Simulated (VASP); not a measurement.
# InBi3 (C222) in VASP: single point with PBEsol

Aim: the single point of InBi3 with PBEsol.

Everything below comes from runs of VASP 6.6.1. Logs are shortened: lines on timing, memory, paths and dates and some standing lists are left out, and cuts for length are marked.

### Step 1. The cell of the first run

Symmetry: C222, No. 21, orthorhombic system. Conventional cell: a = 3.319 Å, b = 8.839 Å, c = 8.678 Å, α = 90.00°, β = 90.00°, γ = 90.00°. In (site symmetry 222) has 8 Bi at 3.14 to 3.92 Å and 2 In at 3.32 Å within 4.1 Å. Bi (site symmetry 222) has 10 Bi at 3.27 to 4.02 Å within 4.3 Å. Bi (site symmetry 2) has 4 In at 3.14 to 3.92 Å and 6 Bi at 3.27 to 4.02 Å within 4.1 Å.

### Step 2. Single point, PBEsol

Input file INCAR:

```
SYSTEM = InBi3
  ALGO = Normal
  EDIFF = 1E-6
  ENCUT = 500
  GGA = PS
  GGA_COMPAT = .False.
  ISIF = 2
  ISMEAR = -1
  LASPH = .True.
  LCHARG = .True.
  LELF = .True.
  LREAL = .False.
  LVHAR = .True.
  LWAVE = .False.
  NBANDS = 37
  NELM = 120
  PREC = Accurate
  SIGMA = 0.1
```

Input file KPOINTS:

```
k-points
0
Gamma
  7 7 3
  0 0 0
```

Input file POSCAR:

```
InBi3
1.0
    1.6594608900     -4.4194127900      0.0000000000
    1.6594608900      4.4194127900      0.0000000000
    0.0000000000      0.0000000000      8.6780640000
In Bi
1 3
Direct
    0.5000000000      0.5000000000      0.0000000000
    0.0000000000      0.0000000000      0.5000000000
    0.0000000000      0.5000000000      0.7605500100
    0.5000000000      0.0000000000      0.2394499900
```

Potentials or basis: VASP PAW PBE potentials, release 64 (In_d, Bi_d).

Started as:

```bash
cat potpaw_PBE.64/In_d/POTCAR potpaw_PBE.64/Bi_d/POTCAR > POTCAR
mpirun -np 1 vasp_std > vasp.out
```

OUTCAR:

```text
SYSTEM = InBi3
   EDIFF = 1E-6
   ENCUT = 500
   GGA = PS
   ISIF = 2
   ISMEAR = -1
   LASPH = .True.
   LREAL = .False.
   NELM = 120
   PREC = Accurate

 ion  position               nearest neighbor table
   1  0.500  0.500  0.000-   3 3.14   4 3.14   4 3.14   3 3.14   4 3.92   3 3.92   3 3.92   4 3.92

   2  0.000  0.000  0.500-   3 3.27   4 3.27   3 3.27   4 3.27
   3  0.000  0.500  0.761-   1 3.14   1 3.14   2 3.27   2 3.27   1 3.92   1 3.92
   4  0.500  0.000  0.239-   1 3.14   1 3.14   2 3.27   2 3.27   1 3.92   1 3.92

  LATTYP: Found a base centered orthorhombic cell.
 ALAT       =     3.3189217800
 B/A-ratio  =     2.6631617633
 C/A-ratio  =     2.6147238698

  Lattice vectors:

 A1 = (   1.6594608900,  -4.4194127900,   0.0000000000)
 A2 = (   1.6594608900,   4.4194127900,   0.0000000000)
 A3 = (   0.0000000000,   0.0000000000,   8.6780640000)

Analysis of symmetry for initial positions (statically):
=====================================================================
 Subroutine PRICEL returns:
 Original cell was already a primitive cell.

 Routine SETGRP: Setting up the symmetry group for a
 base centered orthorhombic supercell.

 Subroutine GETGRP returns: Found  4 space group operations
 (whereof  4 operations were pure point group operations)
 out of a pool of  8 trial point group operations.

The static configuration has the point symmetry D_2 .

Analysis of symmetry for dynamics (positions and initial velocities):
=====================================================================
 Subroutine PRICEL returns:
 Original cell was already a primitive cell.

 Routine SETGRP: Setting up the symmetry group for a
 base centered orthorhombic supercell.

 Subroutine GETGRP returns: Found  4 space group operations
 (whereof  4 operations were pure point group operations)
 out of a pool of  8 trial point group operations.

The dynamic configuration has the point symmetry D_2 .

 Subroutine INISYM returns: Found  4 space group operations
 (whereof  4 operations are pure point group operations),
 and found     1 'primitive' translations

----------------------------------------------------------------------------------------

                                     Primitive cell

  volume of cell :     127.2871

  direct lattice vectors                    reciprocal lattice vectors
     1.659460890 -4.419412790  0.000000000     0.301302672 -0.113137203  0.000000000
     1.659460890  4.419412790  0.000000000     0.301302672  0.113137203  0.000000000
     0.000000000  0.000000000  8.678064000     0.000000000  0.000000000  0.115233075

  length of vectors
     4.720701204  4.720701204  8.678064000     0.321843637  0.321843637  0.115233075

  position of ions in fractional coordinates (direct lattice)
     0.500000000  0.500000000  0.000000000
     0.000000000  0.000000000  0.500000000
     1.000000000  0.500000000  0.760550010
     0.500000000  1.000000000  0.239449990

  ion indices of the primitive-cell ions
   primitive index   ion index
                 1           1
                 2           2
                 3           3
                 4           4

----------------------------------------------------------------------------------------

 KPOINTS: k-points

Automatic generation of k-mesh.
 Grid dimensions read from file:
 generate k-points for:    7    7    3

 Generating k-lattice:

  Cartesian coordinates                     Fractional coordinates (reciprocal lattice)
     0.043043239 -0.016162458  0.000000000     0.142857143  0.000000000  0.000000000
     0.043043239  0.016162458  0.000000000     0.000000000  0.142857143  0.000000000
     0.000000000  0.000000000  0.038411025     0.000000000  0.000000000  0.333333333

  Length of vectors
     0.045977662  0.045977662  0.038411025

  Shift w.r.t. Gamma in fractional coordinates (k-lattice)
     0.000000000  0.000000000  0.000000000

 Subroutine IBZKPT returns following result:
 ===========================================

 Found     32 irreducible k-points:

 Following reciprocal coordinates:
            Coordinates               Weight
  0.000000  0.000000  0.000000      1.000000
  0.142857 -0.000000  0.000000      4.000000
  0.285714 -0.000000  0.000000      4.000000
  0.428571 -0.000000  0.000000      4.000000
  0.142857  0.142857  0.000000      2.000000
  0.285714  0.142857  0.000000      4.000000
[... 16 lines left out ...]
  0.428571  0.142857  0.333333      8.000000
 -0.428571  0.142857  0.333333      8.000000
 [... further k-points ...]
   k-points           NKPTS =     32   k-points in BZ     NKDIM =     32   number of bands    NBANDS=     37
   number of dos      NEDOS =    301   number of ions     NIONS =      4
   total plane-waves  NPLWV =  82944
   dimension x,y,z NGX =    36 NGY =   36 NGZ =   64
   dimension x,y,z NGXF=    72 NGYF=   72 NGZF=  128
   ions per type =               1   3
   NGX,Y,Z   is equivalent  to a cutoff of  12.68, 12.68, 12.26 a.u.
   NGXF,Y,Z  is equivalent  to a cutoff of  25.36, 25.36, 24.52 a.u.
 SYSTEM =  InBi3
   PREC   = accura    normal or accurate (medium, high low for compatibility)
   ISTART =      0    job   : 0-new  1-cont  2-samecut
   ICHARG =      2    charge: 1-file 2-atom 10-const
   ISPIN  =      1    spin polarized calculation?
   LNONCOLLINEAR =      F non collinear calculations
   LSORBIT =      F    spin-orbit coupling
   LASPH  =      T    aspherical Exc in radial PAW
   ENCUT  =  500.0 eV  36.75 Ry    6.06 a.u.   8.61  8.61 15.82*2*pi/ulx,y,z
   NELM   =    120;   NELMIN=  2; NELMDL= -5     # of ELM steps
   EDIFF  = 0.1E-05   stopping-criterion for ELM
   LREAL  =      F    real-space projection
   EDIFFG = 0.1E-04   stopping-criterion for IOM
   NSW    =      0    number of steps for IOM
   IBRION =     -1    ionic relax: 0-MD 1-quasi-New 2-CG
   NFREE  =      0    steps in history (QN), initial steepest desc. (CG)
   ISIF   =      2    stress and relaxation
   ISYM   =      2    0-nonsym 1-usesym 2-fastsym
   POTIM  = 0.5000    time-step for ionic-motion
   TEBEG  =    0.0;   TEEND  =   0.0 temperature during run
   PSTRESS=    0.0 pullay stress
   NELECT =      58.0000    total number of electrons
   NUPDOWN=      -1.0000    fix difference up-down
   EMIN   =  10.00;   EMAX   =-10.00  energy-range for DOS
   EFERMI =   0.00;   METHOD = LEGACY
   ISMEAR =    -1;   SIGMA  =   0.10  broadening in eV -4-tet -1-fermi 0-gaus
   EFERMI_NEDOS =   21; number of points for ismear=-14 and -15
   IALGO  =     38    algorithm
   IMIX   =      4    mixing-type and parameters
     AMIX     =   0.40;   BMIX     =  1.00
     AMIX_MAG =   1.60;   BMIX_MAG =  1.00
  volume/ion in A,a.u.               =      31.82       214.74
  Fermi-wavevector in a.u.,A,eV,Ry     =   1.259764  2.380610 21.592534  1.587006
  Thomas-Fermi vector in A             =   2.393308
   LORBIT       =      0    0 simple, 1 ext, 2 COOP (PROOUT), +10 PAW based schemes
   GGA     = PS    functional components
   LHFCALC =     F    Hartree Fock is set to
   AEXX    =    0.0000 exact exchange contribution
   IVDW    =     0    specifies the selected vdW correction
   LEPSILON=     F    determine dielectric tensor
   LRPA    =     F    only Hartree local field effects (RPA)
 non-spin polarized calculation
  energy-cutoff  :      500.00
  volume of cell :      127.29
 maximum number of plane-waves:      3258
   NGX = 17   NGY = 17   NGZ = 31

 number of electron      57.9999990 magnetization

 Free energy of the ion-electron system (eV)
  ---------------------------------------------------
  ext. energy  EPLUGINS =         0.00000000
  ---------------------------------------------------
  free energy    TOTEN  =       -15.80837004 eV

  energy without entropy =      -15.72710451  energy(sigma->0) =      -15.76773728

 E-fermi :   6.7864     XC(G=0): -10.0621

 val. band max:        6.7719262420   @ k =   0.2857   0.1429   0.3333
 cond. band min:       6.7936054353   @ k =   0.1429   0.1429   0.3333
 fundamental gap:      0.0216791933
 Fermi energy:         6.7863722953

 k-point     1 :       0.0000    0.0000    0.0000
  band No.  band energies     occupation
      1     -16.1462      2.00000
      2     -16.0908      2.00000
      3     -16.0264      2.00000
      4     -16.0015      2.00000
      5     -15.9842      2.00000
      6     -15.9555      2.00000
[... 29 lines left out ...]
     36      11.8190      0.00000
     37      14.1687      0.00000

 k-point     2 :       0.1429   -0.0000    0.0000
  band No.  band energies     occupation
      1     -16.1042      2.00000
      2     -16.0858      2.00000
      3     -16.0224      2.00000
      4     -16.0010      2.00000
      5     -15.9984      2.00000
      6     -15.9087      2.00000
[... 29 lines left out ...]
     36      11.5575      0.00000
     37      11.9159      0.00000

 k-point     3 :       0.2857   -0.0000    0.0000
  band No.  band energies     occupation
      1     -16.0773      2.00000
      2     -16.0325      2.00000
      3     -16.0251      2.00000
      4     -16.0138      2.00000
      5     -16.0081      2.00000
      6     -15.8323      2.00000
[... 29 lines left out ...]
     36      11.1223      0.00000
     37      11.5049      0.00000

 k-point     4 :       0.4286   -0.0000    0.0000
  band No.  band energies     occupation
      1     -16.0731      2.00000
      2     -16.0542      2.00000
      3     -16.0488      2.00000
      4     -16.0055      2.00000
      5     -15.9479      2.00000
      6     -15.8572      2.00000
[... 29 lines left out ...]
     36      11.0736      0.00000
     37      12.8674      0.00000
[... 683 lines left out ...]
      1     -16.0725      2.00000
      2     -16.0592      2.00000
      3     -16.0484      2.00000
      4     -16.0079      2.00000
      5     -15.9454      2.00000
      6     -15.8582      2.00000
[... 29 lines left out ...]
     36      10.5194      0.00000
     37      12.5736      0.00000

 k-point    23 :       0.4286    0.1429    0.3333
  band No.  band energies     occupation
      1     -16.0689      2.00000
      2     -16.0538      2.00000
      3     -16.0488      2.00000
      4     -16.0035      2.00000
      5     -15.9488      2.00000
      6     -15.8576      2.00000
[... 29 lines left out ...]
     36      11.4088      0.00000
     37      13.3754      0.00000

 k-point    24 :      -0.4286    0.1429    0.3333
  band No.  band energies     occupation
      1     -16.0664      2.00000
      2     -16.0285      2.00000
      3     -16.0271      2.00000
      4     -16.0132      2.00000
      5     -16.0053      2.00000
      6     -15.8325      2.00000
[... 29 lines left out ...]
     36      11.6339      0.00000
     37      13.5053      0.00000

 [... further k-points ...]

------------------------ aborting loop because EDIFF is reached ----------------------------------------

  FORCE on cell =-STRESS in cart. coord.  units (eV):
  Direction    XX          YY          ZZ          XY          YZ          ZX
  --------------------------------------------------------------------------------------
  -------------------------------------------------------------------------------------
  Total       -1.7810913     -1.0105618     -0.8029634      0.0000000      0.0000000      0.0000000
  in kB      -22.4187981    -12.7200556    -10.1069916      0.0000000      0.0000000      0.0000000
  external PRESSURE =     -15.0819484 kB  Pullay stress =       0.0000000 kB

 VOLUME and BASIS-vectors are now :
 -----------------------------------------------------------------------------
  energy-cutoff  :      500.00
  volume of cell :      127.29
      direct lattice vectors                 reciprocal lattice vectors
     1.659460890 -4.419412790  0.000000000     0.301302672 -0.113137203  0.000000000
     1.659460890  4.419412790  0.000000000     0.301302672  0.113137203  0.000000000
     0.000000000  0.000000000  8.678064000     0.000000000  0.000000000  0.115233075

 POSITION                                       TOTAL-FORCE (eV/Angst)
 -----------------------------------------------------------------------------------
      1.65946      0.00000      0.00000         0.000000     -0.000000      0.000000
      0.00000      0.00000      4.33903         0.000000     -0.000000      0.000000
      0.82973      2.20971      6.60010         0.000000      0.000000     -0.000040
      0.82973     -2.20971      2.07796         0.000000      0.000000      0.000040
 -----------------------------------------------------------------------------------
    total drift:                                0.000000     -0.000000      0.000000

  FREE ENERGIE OF THE ION-ELECTRON SYSTEM (eV)
  ---------------------------------------------------
  free  energy   TOTEN  =       -15.8083700446 eV

  energy  without entropy=      -15.7271045090  energy(sigma->0) =      -15.76773728
```

Run time: 1.9 min. Hardware: 1 thread of Intel Xeon 8481C, shared host; peak memory 0.33 GiB.

Results:

```yaml
Free_energy: -15.8084 eV
Pressure: -1.5 GPa
Band_gap_on_the_k_mesh: zero (bands 29 and 30 overlap by 2.93 eV)
```

Caveat: the PAW data sets were made with another functional, which shifts forces and pressure a little; spin-orbit coupling is left out, which moves the levels of the heavy elements.

The gap in the log of VASP goes by the Fermi energy; the results here count the filled bands.